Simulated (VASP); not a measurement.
# LiIn3 (I4/mmm) in VASP: a series of runs

Runs on LiIn3. Level: PBEsol. Tasks: single point.

Program: VASP 6.6.1. These are calculated values, not measurements. Logs are shortened: lines on timing, memory, paths and dates and some standing lists are left out, and cuts for length are marked.

## Step 1: The cell of the first run

The structure is tetragonal, space group I4/mmm (No. 139). The conventional cell has a = 4.363 Å, b = 4.363 Å, c = 8.809 Å, α = 90.00°, β = 90.00°, γ = 90.00°. Within 4.1 Å of Li (site symmetry 4/mmm) lie 12 In at 3.08 to 3.10 Å. Within 4.1 Å of In (site symmetry -4m2) lie 8 In at 3.08 to 3.10 Å and 4 Li at 3.10 Å. In (site symmetry 4/mmm) has 4 Li at 3.08 Å and 8 In at 3.10 Å within 4.1 Å.

## Step 2: Single point, PBEsol (Na replaced by Li, lengths x 0.961, strained)

Input file INCAR:

```
ALGO = Normal ; EDIFF = 1E-7
ENCUT = 520 ; GGA = PS
ISIF = 2 ; ISMEAR = 0
LASPH = T ; LCHARG = F
LREAL = F ; LWAVE = F
NBANDS = 29 ; NELM = 100
PREC = Accurate ; SIGMA = 0.1
```

Input file KPOINTS:

```
k-points
0
Gamma
  14 14 14
```

Input file POSCAR:

```
LiIn3
1.0
   -2.1813337144      2.1813337144      4.4044805051
    2.1813337144     -2.1813337144      4.4044805051
    2.1813337144      2.1813337144     -4.4044805051
Li In
1 3
Direct
    0.0000000000      0.0000000000      0.0000000000
    0.7500000000      0.2500000000      0.5000000000
    0.2500000000      0.7500000000      0.5000000000
    0.5000000000      0.5000000000      0.0000000000
```

Potentials or basis: VASP PAW PBE potentials, release 64 (Li_sv, In_d).

Run with:

```
$ cat potpaw_PBE.64/Li_sv/POTCAR potpaw_PBE.64/In_d/POTCAR > POTCAR
$ mpirun -np 1 vasp_std > vasp.out
```

OUTCAR:

```text
EDIFF = 1E-7
   ENCUT = 520
   GGA = PS
   ISIF = 2
   ISMEAR = 0
   LASPH = T
   LREAL = F
   NELM = 100
   PREC = Accurate

 ion  position               nearest neighbor table
   1  0.000  0.000  0.000-   4 3.08   4 3.08   4 3.08   4 3.08   3 3.10   2 3.10   3 3.10   3 3.10
                             2 3.10   2 3.10   3 3.10   2 3.10
   2  0.750  0.250  0.500-   3 3.08   3 3.08   3 3.08   3 3.08   4 3.10   1 3.10   4 3.10   1 3.10
                             4 3.10   4 3.10   1 3.10   1 3.10
   3  0.250  0.750  0.500-   2 3.08   2 3.08   2 3.08   2 3.08   4 3.10   1 3.10   4 3.10   4 3.10
                             1 3.10   1 3.10   4 3.10   1 3.10
   4  0.500  0.500  0.000-   1 3.08   1 3.08   1 3.08   1 3.08   3 3.10   2 3.10   3 3.10   2 3.10
                             3 3.10   3 3.10   2 3.10   2 3.10

  LATTYP: Found a body centered tetragonal cell.
 ALAT       =     4.3626674288
 C/A-ratio  =     2.0191685830

  Lattice vectors:

 A1 = (  -2.1813337144,   2.1813337144,   4.4044805051)
 A2 = (   2.1813337144,  -2.1813337144,   4.4044805051)
 A3 = (   2.1813337144,   2.1813337144,  -4.4044805051)

Analysis of symmetry for initial positions (statically):
=====================================================================
 Subroutine PRICEL returns:
 Original cell was already a primitive cell.

 Routine SETGRP: Setting up the symmetry group for a
 body centered tetragonal supercell.

 Subroutine GETGRP returns: Found 16 space group operations
 (whereof 16 operations were pure point group operations)
 out of a pool of 16 trial point group operations.

The static configuration has the point symmetry D_4h.

Analysis of symmetry for dynamics (positions and initial velocities):
=====================================================================
 Subroutine PRICEL returns:
 Original cell was already a primitive cell.

 Routine SETGRP: Setting up the symmetry group for a
 body centered tetragonal supercell.

 Subroutine GETGRP returns: Found 16 space group operations
 (whereof 16 operations were pure point group operations)
 out of a pool of 16 trial point group operations.

The dynamic configuration has the point symmetry D_4h.

 Subroutine INISYM returns: Found 16 space group operations
 (whereof 16 operations are pure point group operations),
 and found     1 'primitive' translations

----------------------------------------------------------------------------------------

                                     Primitive cell

  volume of cell :      83.8299

  direct lattice vectors                    reciprocal lattice vectors
    -2.181333714  2.181333714  4.404480505     0.000000000  0.229217564  0.113520766
     2.181333714 -2.181333714  4.404480505     0.229217564  0.000000000  0.113520766
     2.181333714  2.181333714 -4.404480505     0.229217564  0.229217564  0.000000000

  length of vectors
     5.377348981  5.377348981  5.377348981     0.255788303  0.255788303  0.324162588

  position of ions in fractional coordinates (direct lattice)
     0.000000000  0.000000000  0.000000000
     0.750000000  0.250000000  0.500000000
     0.250000000  0.750000000  0.500000000
     0.500000000  0.500000000  0.000000000

  ion indices of the primitive-cell ions
   primitive index   ion index
                 1           1
                 2           2
                 3           3
                 4           4

----------------------------------------------------------------------------------------

 KPOINTS: k-points

Automatic generation of k-mesh.
 Grid dimensions read from file:
 generate k-points for:   14   14   14

 Generating k-lattice:

  Cartesian coordinates                     Fractional coordinates (reciprocal lattice)
     0.000000000  0.016372683  0.008108626     0.071428571  0.000000000  0.000000000
     0.016372683  0.000000000  0.008108626     0.000000000  0.071428571  0.000000000
     0.016372683  0.016372683  0.000000000     0.000000000  0.000000000  0.071428571

  Length of vectors
     0.018270593  0.018270593  0.023154471

  Shift w.r.t. Gamma in fractional coordinates (k-lattice)
     0.000000000  0.000000000  0.000000000

 Subroutine IBZKPT returns following result:
 ===========================================

 Found    244 irreducible k-points:

 Following reciprocal coordinates:
            Coordinates               Weight
  0.000000  0.000000  0.000000      1.000000
  0.071429  0.000000 -0.000000      8.000000
  0.142857 -0.000000  0.000000      8.000000
  0.214286 -0.000000  0.000000      8.000000
  0.285714 -0.000000  0.000000      8.000000
  0.357143  0.000000  0.000000      8.000000
[... 16 lines left out ...]
  0.214286  0.142857  0.000000     16.000000
  0.285714  0.142857  0.000000     16.000000
 [... further k-points ...]
   k-points           NKPTS =    244   k-points in BZ     NKDIM =    244   number of bands    NBANDS=     29
   number of dos      NEDOS =    301   number of ions     NIONS =      4
   total plane-waves  NPLWV =  64000
   dimension x,y,z NGX =    40 NGY =   40 NGZ =   40
   dimension x,y,z NGXF=    80 NGYF=   80 NGZF=   80
   ions per type =               1   3
   NGX,Y,Z   is equivalent  to a cutoff of  12.37, 12.37, 12.37 a.u.
   NGXF,Y,Z  is equivalent  to a cutoff of  24.73, 24.73, 24.73 a.u.
 SYSTEM =  unknown system
   PREC   = accura    normal or accurate (medium, high low for compatibility)
   ISTART =      0    job   : 0-new  1-cont  2-samecut
   ICHARG =      2    charge: 1-file 2-atom 10-const
   ISPIN  =      1    spin polarized calculation?
   LNONCOLLINEAR =      F non collinear calculations
   LSORBIT =      F    spin-orbit coupling
   LASPH  =      T    aspherical Exc in radial PAW
   ENCUT  =  520.0 eV  38.22 Ry    6.18 a.u.  10.00 10.00 10.00*2*pi/ulx,y,z
   NELM   =    100;   NELMIN=  2; NELMDL= -5     # of ELM steps
   EDIFF  = 0.1E-06   stopping-criterion for ELM
   LREAL  =      F    real-space projection
   EDIFFG = 0.1E-05   stopping-criterion for IOM
   NSW    =      0    number of steps for IOM
   IBRION =     -1    ionic relax: 0-MD 1-quasi-New 2-CG
   NFREE  =      0    steps in history (QN), initial steepest desc. (CG)
   ISIF   =      2    stress and relaxation
   ISYM   =      2    0-nonsym 1-usesym 2-fastsym
   POTIM  = 0.5000    time-step for ionic-motion
   TEBEG  =    0.0;   TEEND  =   0.0 temperature during run
   PSTRESS=    0.0 pullay stress
   NELECT =      42.0000    total number of electrons
   NUPDOWN=      -1.0000    fix difference up-down
   EMIN   =  10.00;   EMAX   =-10.00  energy-range for DOS
   EFERMI =   0.00;   METHOD = LEGACY
   ISMEAR =     0;   SIGMA  =   0.10  broadening in eV -4-tet -1-fermi 0-gaus
   EFERMI_NEDOS =   21; number of points for ismear=-14 and -15
   IALGO  =     38    algorithm
   IMIX   =      4    mixing-type and parameters
     AMIX     =   0.40;   BMIX     =  1.00
     AMIX_MAG =   1.60;   BMIX_MAG =  1.00
  volume/ion in A,a.u.               =      20.96       141.43
  Fermi-wavevector in a.u.,A,eV,Ry     =   1.300244  2.457105 23.002489  1.690635
  Thomas-Fermi vector in A             =   2.431456
   LORBIT       =      0    0 simple, 1 ext, 2 COOP (PROOUT), +10 PAW based schemes
   GGA     = PS    functional components
   LHFCALC =     F    Hartree Fock is set to
   AEXX    =    0.0000 exact exchange contribution
   IVDW    =     0    specifies the selected vdW correction
   LEPSILON=     F    determine dielectric tensor
   LRPA    =     F    only Hartree local field effects (RPA)
 non-spin polarized calculation
 Gauss-broadening in eV      SIGMA  =   0.10
  energy-cutoff  :      520.00
  volume of cell :       83.83
 maximum number of plane-waves:      2290
   NGX = 19   NGY = 19   NGZ = 19

 number of electron      42.0000004 magnetization

 Free energy of the ion-electron system (eV)
  ---------------------------------------------------
  ext. energy  EPLUGINS =         0.00000000
  ---------------------------------------------------
  free energy    TOTEN  =       -11.51507194 eV

  energy without entropy =      -11.50741122  energy(sigma->0) =      -11.51124158

 E-fermi :   7.6796     XC(G=0): -10.4543

 val. band max:        7.6764763246   @ k =  -0.3571   0.1429  -0.0000
 cond. band min:       7.6905892508   @ k =  -0.2857   0.2857   0.0000
 fundamental gap:      0.0141129262
 Fermi energy:         7.6796069898

 k-point     1 :       0.0000    0.0000    0.0000
  band No.  band energies     occupation
      1     -38.5195      2.00000
      2      -7.3637      2.00000
      3      -7.2140      2.00000
      4      -7.1723      2.00000
      5      -7.0726      2.00000
      6      -7.0726      2.00000
[... 21 lines left out ...]
     28      13.3264      0.00000
     29      13.3264      0.00000

 k-point     2 :       0.0714    0.0000   -0.0000
  band No.  band energies     occupation
      1     -38.5194      2.00000
      2      -7.3540      2.00000
      3      -7.2117      2.00000
      4      -7.1667      2.00000
      5      -7.0892      2.00000
      6      -7.0796      2.00000
[... 21 lines left out ...]
     28      13.0374      0.00000
     29      13.2321      0.00000

 k-point     3 :       0.1429   -0.0000    0.0000
  band No.  band energies     occupation
      1     -38.5195      2.00000
      2      -7.3255      2.00000
      3      -7.2072      2.00000
      4      -7.1491      2.00000
      5      -7.1181      2.00000
      6      -7.0845      2.00000
[... 21 lines left out ...]
     28      12.4675      0.00000
     29      13.1862      0.00000

 k-point     4 :       0.2143   -0.0000    0.0000
  band No.  band energies     occupation
      1     -38.5194      2.00000
      2      -7.2794      2.00000
      3      -7.2032      2.00000
      4      -7.1468      2.00000
      5      -7.1187      2.00000
      6      -7.0763      2.00000
[... 21 lines left out ...]
     28      12.6335      0.00000
     29      13.9196      0.00000

 k-point     5 :       0.2857   -0.0000    0.0000
  band No.  band energies     occupation
      1     -38.5194      2.00000
      2      -7.2193      2.00000
      3      -7.1976      2.00000
      4      -7.1699      2.00000
      5      -7.0783      2.00000
      6      -7.0571      2.00000
[... 21 lines left out ...]
     28      13.4854      0.00000
     29      14.9835      0.00000
[... 510 lines left out ...]
     28      12.6947      0.00000
     29      13.4306      0.00000

 k-point    22 :       0.1429    0.1429    0.0000
  band No.  band energies     occupation
      1     -38.5194      2.00000
      2      -7.2980      2.00000
      3      -7.2224      2.00000
      4      -7.1390      2.00000
      5      -7.1334      2.00000
      6      -7.0924      2.00000
[... 21 lines left out ...]
     28      13.4962      0.00000
     29      13.9400      0.00000

 k-point    23 :       0.2143    0.1429    0.0000
  band No.  band energies     occupation
      1     -38.5194      2.00000
      2      -7.2661      2.00000
      3      -7.2275      2.00000
      4      -7.1516      2.00000
      5      -7.1116      2.00000
      6      -7.0569      2.00000
[... 21 lines left out ...]
     28      14.0305      0.00000
     29      14.3546      0.00000

 k-point    24 :       0.2857    0.1429    0.0000
  band No.  band energies     occupation
      1     -38.5194      2.00000
      2      -7.2274      2.00000
      3      -7.2240      2.00000
      4      -7.1561      2.00000
      5      -7.0796      2.00000
      6      -7.0256      2.00000
[... 21 lines left out ...]
     28      14.0695      0.00000
     29      14.4104      0.00000

 [... further k-points ...]
[... 5 lines left out ...]
  --------------------------------------------------------------------------------------
  -------------------------------------------------------------------------------------
  Total        1.6616166      1.6616166      2.0210683      0.0000000     -0.0000000      0.0000000
  in kB       31.7572219     31.7572219     38.6271507      0.0000000     -0.0000000      0.0000000
  external PRESSURE =      34.0471982 kB  Pullay stress =       0.0000000 kB

 VOLUME and BASIS-vectors are now :
 -----------------------------------------------------------------------------
  energy-cutoff  :      520.00
  volume of cell :       83.83
      direct lattice vectors                 reciprocal lattice vectors
    -2.181333714  2.181333714  4.404480505     0.000000000  0.229217564  0.113520766
     2.181333714 -2.181333714  4.404480505     0.229217564  0.000000000  0.113520766
     2.181333714  2.181333714 -4.404480505     0.229217564  0.229217564  0.000000000

 POSITION                                       TOTAL-FORCE (eV/Angst)
 -----------------------------------------------------------------------------------
      0.00000      0.00000      0.00000        -0.000000     -0.000000     -0.000000
      0.00000      2.18133      2.20224         0.000000     -0.000000      0.000000
      2.18133      0.00000      2.20224        -0.000000      0.000000      0.000000
      0.00000      0.00000      4.40448        -0.000000     -0.000000     -0.000000
 -----------------------------------------------------------------------------------
    total drift:                               -0.000000     -0.000000      0.000000

  FREE ENERGIE OF THE ION-ELECTRON SYSTEM (eV)
  ---------------------------------------------------
  free  energy   TOTEN  =       -11.5150719446 eV

  energy  without entropy=      -11.5074112234  energy(sigma->0) =      -11.51124158
```

It took 4.7 min on 1 thread of Intel Xeon Platinum 8559C (Emerald Rapids), shared host; peak memory 0.57 GiB.

Results:

```yaml
Free_energy: -11.5151 eV
Band_gap_on_the_k_mesh: zero (band 21 reaches 10.13 eV, above the bottom of band 22 at 6.36 eV)
```

Caveat: the cell differs from its parent crystal (Na replaced by Li, lengths x 0.961, strained); the cutoff is under 1.25 times the usual one of these potentials, so pressure, stress and relaxed cells hold a basis-set (Pulay) error; the PAW data sets were made with another functional, which shifts forces and pressure a little; spin-orbit coupling is left out, which moves the levels of the heavy elements.

## Step 3: Single point, PBEsol (Na replaced by Li, lengths x 0.961, strained)

Input file INCAR:

```
PREC = Accurate
ENCUT = 520
EDIFF = 1E-6
ISMEAR = 0
SIGMA = 0.1
LREAL = False
LASPH = True
NELM = 100
ALGO = Normal
ISIF = 2
LWAVE = False
LCHARG = True
GGA = PS
LELF = True
LVHAR = True
NBANDS = 29
```

Input file KPOINTS:

```
regular mesh
0
Gamma
  6 6 6
```

POSCAR is that of step 2.

Potentials or basis: VASP PAW PBE potentials, release 64 (Li_sv, In_d).

Run with:

```
$ cat potpaw_PBE.64/Li_sv/POTCAR potpaw_PBE.64/In_d/POTCAR > POTCAR
$ mpirun -np 1 vasp_std > vasp.out
```

It took 33 s on 1 thread of Intel Xeon Platinum 8559C (Emerald Rapids), shared host; peak memory 0.26 GiB.

It converged, with:

| Item | Value |
| --- | --- |
| Free energy | -11.4971 eV |
| Band gap on the k mesh | zero (band 21 reaches 9.43 eV, above the bottom of band 22 at 6.28 eV) |

Levels at points of the mesh, in eV from the Fermi level:
```csv
k point,band 18,band 19,band 20,band 21,band 22,band 23,band 24,band 25
"(0.00, 0.00, 0.00)",-2.15,-1.28,-0.41,-0.10,-0.10,1.09,1.09,1.82
"(0.50, 0.00, 0.00)",-6.92,-3.16,-2.27,0.61,1.61,1.66,2.60,5.01
"(0.50, 0.50, 0.00)",-5.86,-4.24,-3.76,-3.17,-1.07,2.35,3.06,3.23
"(0.50, 0.50, 0.50)",-7.18,-1.99,-1.99,-1.30,1.68,5.22,5.37,5.37
```

Caveat: the cell differs from its parent crystal (Na replaced by Li, lengths x 0.961, strained); the cutoff is under 1.25 times the usual one of these potentials, so pressure, stress and relaxed cells hold a basis-set (Pulay) error; the PAW data sets were made with another functional, which shifts forces and pressure a little; spin-orbit coupling is left out, which moves the levels of the heavy elements.
